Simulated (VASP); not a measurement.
# BiPd (P6_3/mmc) in VASP: single point with r2SCAN

Aim: the single point of BiPd with r2SCAN.

Everything below comes from runs of VASP 6.6.1. Logs are shortened: lines on timing, memory, paths and dates and some standing lists are left out, and cuts for length are marked.

**1. The cell of the first run**

The structure is hexagonal, space group P6_3/mmc (No. 194). Conventional cell: a = 4.348 Å, b = 4.348 Å, c = 5.864 Å, α = 90.00°, β = 90.00°, γ = 120.00°. Within 3.9 Å of Bi (site symmetry -6m2) lie 6 Pd at 2.91 Å and 6 Bi at 3.86 Å. Within 3.8 Å of Pd (site symmetry -3m) lie 6 Bi at 2.91 Å and 2 Pd at 2.93 Å.

**2. Single point, r2SCAN (24.00 Å³/atom)**

Contents of POSCAR:

```
BiPd
1.0
    4.3475903823      0.0000000000      0.0000000000
   -2.1737951911      3.7651237163      0.0000000000
    0.0000000000      0.0000000000      5.8639109911
Bi Pd
2 2
Direct
    0.3333333333      0.6666666667      0.2500000000
    0.6666666667      0.3333333333      0.7500000000
    0.0000000000      0.0000000000      0.0000000000
    0.0000000000      0.0000000000      0.5000000000
```

Contents of INCAR.step1:

```
SYSTEM = BiPd
PREC     = Accurate       ! precision mode
ENCUT    = 520            ! plane-wave cutoff, eV
ISMEAR   = 0              ! smearing method
SIGMA    = 0.1            ! smearing width, eV
LREAL    = .False.        ! projectors in reciprocal space
LASPH    = .True.         ! aspherical terms in the spheres
NELM     = 60             ! most SCF steps
NBANDS   = 33             ! bands
GGA      = PE             ! functional
ALGO     = Normal         ! electronic algorithm
EDIFF    = 1E-4           ! SCF threshold, eV
LWAVE    = .True.         ! write WAVECAR
LCHARG   = .False.        ! write CHGCAR
```

Contents of INCAR.step2:

```
SYSTEM = BiPd
PREC     = Accurate       ! precision mode
ENCUT    = 520            ! plane-wave cutoff, eV
EDIFF    = 1E-7           ! SCF threshold, eV
ISMEAR   = 0              ! smearing method
SIGMA    = 0.1            ! smearing width, eV
LREAL    = .False.        ! projectors in reciprocal space
LASPH    = .True.         ! aspherical terms in the spheres
NELM     = 60             ! most SCF steps
ALGO     = Normal         ! electronic algorithm
ISIF     = 2              ! what is computed and relaxed
LWAVE    = .False.        ! write WAVECAR
LCHARG   = .False.        ! write CHGCAR
METAGGA  = R2SCAN         ! meta-GGA
LMIXTAU  = .True.       
NBANDS   = 33             ! bands
ISTART   = 1
```

Contents of KPOINTS:

```
Automatic mesh
0
Gamma
  12 12 8
  0 0 0
```

Potentials or basis: VASP PAW PBE potentials, release 64 (Bi_d, Pd).

The run is started by

```console
> cat potpaw_PBE.64/Bi_d/POTCAR potpaw_PBE.64/Pd/POTCAR > POTCAR
> cp INCAR.step1 INCAR
> mpirun -np 1 vasp_std > vasp.out
> cp INCAR.step2 INCAR
> mpirun -np 1 vasp_std > vasp.out
```

OUTCAR:

```text
SYSTEM = BiPd
   PREC = Accurate
   ENCUT = 520
   EDIFF = 1E-7
   ISMEAR = 0
   LREAL = .False.
   LASPH = .True.
   NELM = 60
   ISIF = 2
   METAGGA = R2SCAN
   ISTART = 1

 ion  position               nearest neighbor table
   1  0.333  0.667  0.250-   3 2.91   4 2.91   3 2.91   4 2.91   3 2.91   4 2.91   2 3.86   2 3.86
                             2 3.86   2 3.86   2 3.86   2 3.86
   2  0.667  0.333  0.750-   3 2.91   4 2.91   3 2.91   4 2.91   3 2.91   4 2.91   1 3.86   1 3.86
                             1 3.86   1 3.86   1 3.86   1 3.86
   3  0.000  0.000  0.000-   1 2.91   2 2.91   1 2.91   2 2.91   2 2.91   1 2.91   4 2.93   4 2.93

   4  0.000  0.000  0.500-   1 2.91   2 2.91   1 2.91   2 2.91   2 2.91   1 2.91   3 2.93   3 2.93

  LATTYP: Found a hexagonal cell.
 ALAT       =     4.3475903823
 C/A-ratio  =     1.3487726477

  Lattice vectors:

 A1 = (   4.3475903823,   0.0000000000,   0.0000000000)
 A2 = (  -2.1737951911,   3.7651237163,   0.0000000000)
 A3 = (   0.0000000000,   0.0000000000,   5.8639109911)

Analysis of symmetry for initial positions (statically):
=====================================================================
 Subroutine PRICEL returns:
 Original cell was already a primitive cell.

 Routine SETGRP: Setting up the symmetry group for a
 hexagonal supercell.

 Subroutine GETGRP returns: Found 24 space group operations
 (whereof 12 operations were pure point group operations)
 out of a pool of 24 trial point group operations.

The static configuration has the point symmetry D_3d.
 The point group associated with its full space group is D_6h.

Analysis of symmetry for dynamics (positions and initial velocities):
=====================================================================
 Subroutine PRICEL returns:
 Original cell was already a primitive cell.

 Routine SETGRP: Setting up the symmetry group for a
 hexagonal supercell.

 Subroutine GETGRP returns: Found 24 space group operations
 (whereof 12 operations were pure point group operations)
 out of a pool of 24 trial point group operations.

The dynamic configuration has the point symmetry D_3d.
 The point group associated with its full space group is D_6h.

 Subroutine INISYM returns: Found 24 space group operations
 (whereof 12 operations are pure point group operations),
 and found     1 'primitive' translations

----------------------------------------------------------------------------------------

                                     Primitive cell

  volume of cell :      95.9876

  direct lattice vectors                    reciprocal lattice vectors
     4.347590382  0.000000000  0.000000000     0.230012469  0.132797761  0.000000000
    -2.173795191  3.765123716  0.000000000     0.000000000  0.265595522  0.000000000
     0.000000000  0.000000000  5.863910991     0.000000000  0.000000000  0.170534649

  length of vectors
     4.347590382  4.347590382  5.863910991     0.265595522  0.265595522  0.170534649

  position of ions in fractional coordinates (direct lattice)
     0.333333333  0.666666667  0.250000000
     0.666666667  0.333333333  0.750000000
     0.000000000  0.000000000  0.000000000
     0.000000000  0.000000000  0.500000000

  ion indices of the primitive-cell ions
   primitive index   ion index
                 1           1
                 2           2
                 3           3
                 4           4

----------------------------------------------------------------------------------------

 KPOINTS: Automatic mesh

Automatic generation of k-mesh.
 Grid dimensions read from file:
 generate k-points for:   12   12    8

 Generating k-lattice:

  Cartesian coordinates                     Fractional coordinates (reciprocal lattice)
     0.019167706  0.011066480  0.000000000     0.083333333  0.000000000  0.000000000
     0.000000000  0.022132960  0.000000000     0.000000000  0.083333333  0.000000000
     0.000000000  0.000000000  0.021316831     0.000000000  0.000000000  0.125000000

  Length of vectors
     0.022132960  0.022132960  0.021316831

  Shift w.r.t. Gamma in fractional coordinates (k-lattice)
     0.000000000  0.000000000  0.000000000

 Subroutine IBZKPT returns following result:
 ===========================================

 Found     95 irreducible k-points:

 Following reciprocal coordinates:
            Coordinates               Weight
  0.000000  0.000000  0.000000      1.000000
  0.083333  0.000000  0.000000      6.000000
  0.166667  0.000000  0.000000      6.000000
  0.250000  0.000000  0.000000      6.000000
  0.333333  0.000000  0.000000      6.000000
  0.416667 -0.000000  0.000000      6.000000
[... 16 lines left out ...]
  0.250000  0.000000  0.125000     12.000000
  0.333333  0.000000  0.125000     12.000000
 [... further k-points ...]
   k-points           NKPTS =     95   k-points in BZ     NKDIM =     95   number of bands    NBANDS=     33
   number of dos      NEDOS =    301   number of ions     NIONS =      4
   total plane-waves  NPLWV =  49152
   dimension x,y,z NGX =    32 NGY =   32 NGZ =   48
   dimension x,y,z NGXF=    64 NGYF=   64 NGZF=   96
   ions per type =               2   2
   NGX,Y,Z   is equivalent  to a cutoff of  12.24, 12.24, 13.61 a.u.
   NGXF,Y,Z  is equivalent  to a cutoff of  24.47, 24.47, 27.22 a.u.
 SYSTEM =  BiPd
   PREC   = accura    normal or accurate (medium, high low for compatibility)
   ISTART =      1    job   : 0-new  1-cont  2-samecut
   ICHARG =      0    charge: 1-file 2-atom 10-const
   ISPIN  =      1    spin polarized calculation?
   LNONCOLLINEAR =      F non collinear calculations
   LSORBIT =      F    spin-orbit coupling
   LASPH  =      T    aspherical Exc in radial PAW
   ENCUT  =  520.0 eV  38.22 Ry    6.18 a.u.   8.08  8.08 10.90*2*pi/ulx,y,z
   NELM   =     60;   NELMIN=  2; NELMDL=  0     # of ELM steps
   EDIFF  = 0.1E-06   stopping-criterion for ELM
   LREAL  =      F    real-space projection
   EDIFFG = 0.1E-05   stopping-criterion for IOM
   NSW    =      0    number of steps for IOM
   IBRION =     -1    ionic relax: 0-MD 1-quasi-New 2-CG
   NFREE  =      0    steps in history (QN), initial steepest desc. (CG)
   ISIF   =      2    stress and relaxation
   ISYM   =      2    0-nonsym 1-usesym 2-fastsym
   POTIM  = 0.5000    time-step for ionic-motion
   TEBEG  =    0.0;   TEEND  =   0.0 temperature during run
   PSTRESS=    0.0 pullay stress
   NELECT =      50.0000    total number of electrons
   NUPDOWN=      -1.0000    fix difference up-down
   EMIN   =  10.00;   EMAX   =-10.00  energy-range for DOS
   EFERMI =   0.00;   METHOD = LEGACY
   ISMEAR =     0;   SIGMA  =   0.10  broadening in eV -4-tet -1-fermi 0-gaus
   EFERMI_NEDOS =   21; number of points for ismear=-14 and -15
   IALGO  =     38    algorithm
   IMIX   =      4    mixing-type and parameters
     AMIX     =   0.40;   BMIX     =  1.00
     AMIX_MAG =   1.60;   BMIX_MAG =  1.00
  volume/ion in A,a.u.               =      24.00       161.94
  Fermi-wavevector in a.u.,A,eV,Ry     =   1.317224  2.489193 23.607197  1.735080
  Thomas-Fermi vector in A             =   2.447281
   LORBIT       =      0    0 simple, 1 ext, 2 COOP (PROOUT), +10 PAW based schemes
   METAGGA = R2SCAN    functional components
   LHFCALC =     F    Hartree Fock is set to
   AEXX    =    0.0000 exact exchange contribution
   IVDW    =     0    specifies the selected vdW correction
   LEPSILON=     F    determine dielectric tensor
   LRPA    =     F    only Hartree local field effects (RPA)
 non-spin polarized calculation
 Gauss-broadening in eV      SIGMA  =   0.10
  energy-cutoff  :      520.00
  volume of cell :       95.99
 maximum number of plane-waves:      2602
   NGX = 17   NGY = 17   NGZ = 21

 number of electron      50.0000002 magnetization

 Free energy of the ion-electron system (eV)
  ---------------------------------------------------
  ext. energy  EPLUGINS =         0.00000000
  ---------------------------------------------------
  free energy    TOTEN  =      -164.02077231 eV

  energy without entropy =     -164.01383426  energy(sigma->0) =     -164.01730329

 E-fermi :   7.7306     XC(G=0): -11.6936

 val. band max:        7.7143238342   @ k =   0.3333   0.1667   0.0000
 cond. band min:       7.7646449467   @ k =   0.2500   0.0000   0.2500
 fundamental gap:      0.0503211125
 Fermi energy:         7.7306228148

 k-point     1 :       0.0000    0.0000    0.0000
  band No.  band energies     occupation
      1     -15.7366      2.00000
      2     -15.7366      2.00000
      3     -15.7003      2.00000
      4     -15.6999      2.00000
      5     -15.6999      2.00000
      6     -15.6950      2.00000
[... 25 lines left out ...]
     32      14.3291      0.00000
     33      16.2606      0.00000

 k-point     2 :       0.0833    0.0000    0.0000
  band No.  band energies     occupation
      1     -15.7366      2.00000
      2     -15.7354      2.00000
      3     -15.7040      2.00000
      4     -15.6987      2.00000
      5     -15.6978      2.00000
      6     -15.6950      2.00000
[... 25 lines left out ...]
     32      14.5901      0.00000
     33      15.5624      0.00000

 k-point     3 :       0.1667    0.0000    0.0000
  band No.  band energies     occupation
      1     -15.7368      2.00000
      2     -15.7325      2.00000
      3     -15.7077      2.00000
      4     -15.7005      2.00000
      5     -15.6955      2.00000
      6     -15.6908      2.00000
[... 25 lines left out ...]
     32      14.5323      0.00000
     33      15.2897      0.00000

 k-point     4 :       0.2500    0.0000    0.0000
  band No.  band energies     occupation
      1     -15.7370      2.00000
      2     -15.7300      2.00000
      3     -15.7125      2.00000
      4     -15.7001      2.00000
      5     -15.6912      2.00000
      6     -15.6867      2.00000
[... 673 lines left out ...]
     32      14.7198      0.00000
     33      15.1442      0.00000

 k-point    23 :       0.2500    0.0000    0.1250
  band No.  band energies     occupation
      1     -15.7353      2.00000
      2     -15.7298      2.00000
      3     -15.7122      2.00000
      4     -15.7014      2.00000
      5     -15.6930      2.00000
      6     -15.6862      2.00000
[... 25 lines left out ...]
     32      15.0868      0.00000
     33      15.6137      0.00000

 k-point    24 :       0.3333    0.0000    0.1250
  band No.  band energies     occupation
      1     -15.7354      2.00000
      2     -15.7300      2.00000
      3     -15.7160      2.00000
      4     -15.7002      2.00000
      5     -15.6890      2.00000
      6     -15.6883      2.00000
[... 25 lines left out ...]
     32      14.8321      0.00000
     33      16.3707      0.00000

 [... further k-points ...]

------------------------ aborting loop because EDIFF is reached ----------------------------------------

  FORCE on cell =-STRESS in cart. coord.  units (eV):
  Direction    XX          YY          ZZ          XY          YZ          ZX
  --------------------------------------------------------------------------------------
  -------------------------------------------------------------------------------------
  Total       -2.8875373     -2.8875373     -2.8641225     -0.0000000      0.0000000     -0.0000000
  in kB      -48.1973262    -48.1973262    -47.8064982     -0.0000000      0.0000000     -0.0000000
  external PRESSURE =     -48.0670502 kB  Pullay stress =       0.0000000 kB

 VOLUME and BASIS-vectors are now :
 -----------------------------------------------------------------------------
  energy-cutoff  :      520.00
  volume of cell :       95.99
      direct lattice vectors                 reciprocal lattice vectors
     4.347590382  0.000000000  0.000000000     0.230012469  0.132797761  0.000000000
    -2.173795191  3.765123716  0.000000000     0.000000000  0.265595522  0.000000000
     0.000000000  0.000000000  5.863910991     0.000000000  0.000000000  0.170534649

 POSITION                                       TOTAL-FORCE (eV/Angst)
 -----------------------------------------------------------------------------------
     -0.00000      2.51008      1.46598         0.000000     -0.000000      0.000000
      2.17380      1.25504      4.39793        -0.000000      0.000000      0.000000
      0.00000      0.00000      0.00000         0.000000     -0.000000     -0.000000
      0.00000      0.00000      2.93196         0.000000     -0.000000     -0.000000
 -----------------------------------------------------------------------------------
    total drift:                               -0.000000      0.000000      0.000000

  FREE ENERGIE OF THE ION-ELECTRON SYSTEM (eV)
  ---------------------------------------------------
  free  energy   TOTEN  =      -164.0207723058 eV

  energy  without entropy=     -164.0138342642  energy(sigma->0) =     -164.01730329
```

It took 10 min on 1 thread of Intel Xeon Platinum 8488C (Sapphire Rapids), shared host; peak memory 0.4 GiB.

What came out:

```yaml
Free_energy: -164.0208 eV
Pressure: -4.8 GPa
Band_gap_on_the_k_mesh: zero (bands 25 and 26 overlap by 3.74 eV)
```

Caveat: the cell stands under tension; the PAW data sets were made with another functional, which shifts forces and pressure a little; spin-orbit coupling is left out, which moves the levels of the heavy elements.

The gap in the log of VASP goes by the Fermi energy; the results here count the filled bands.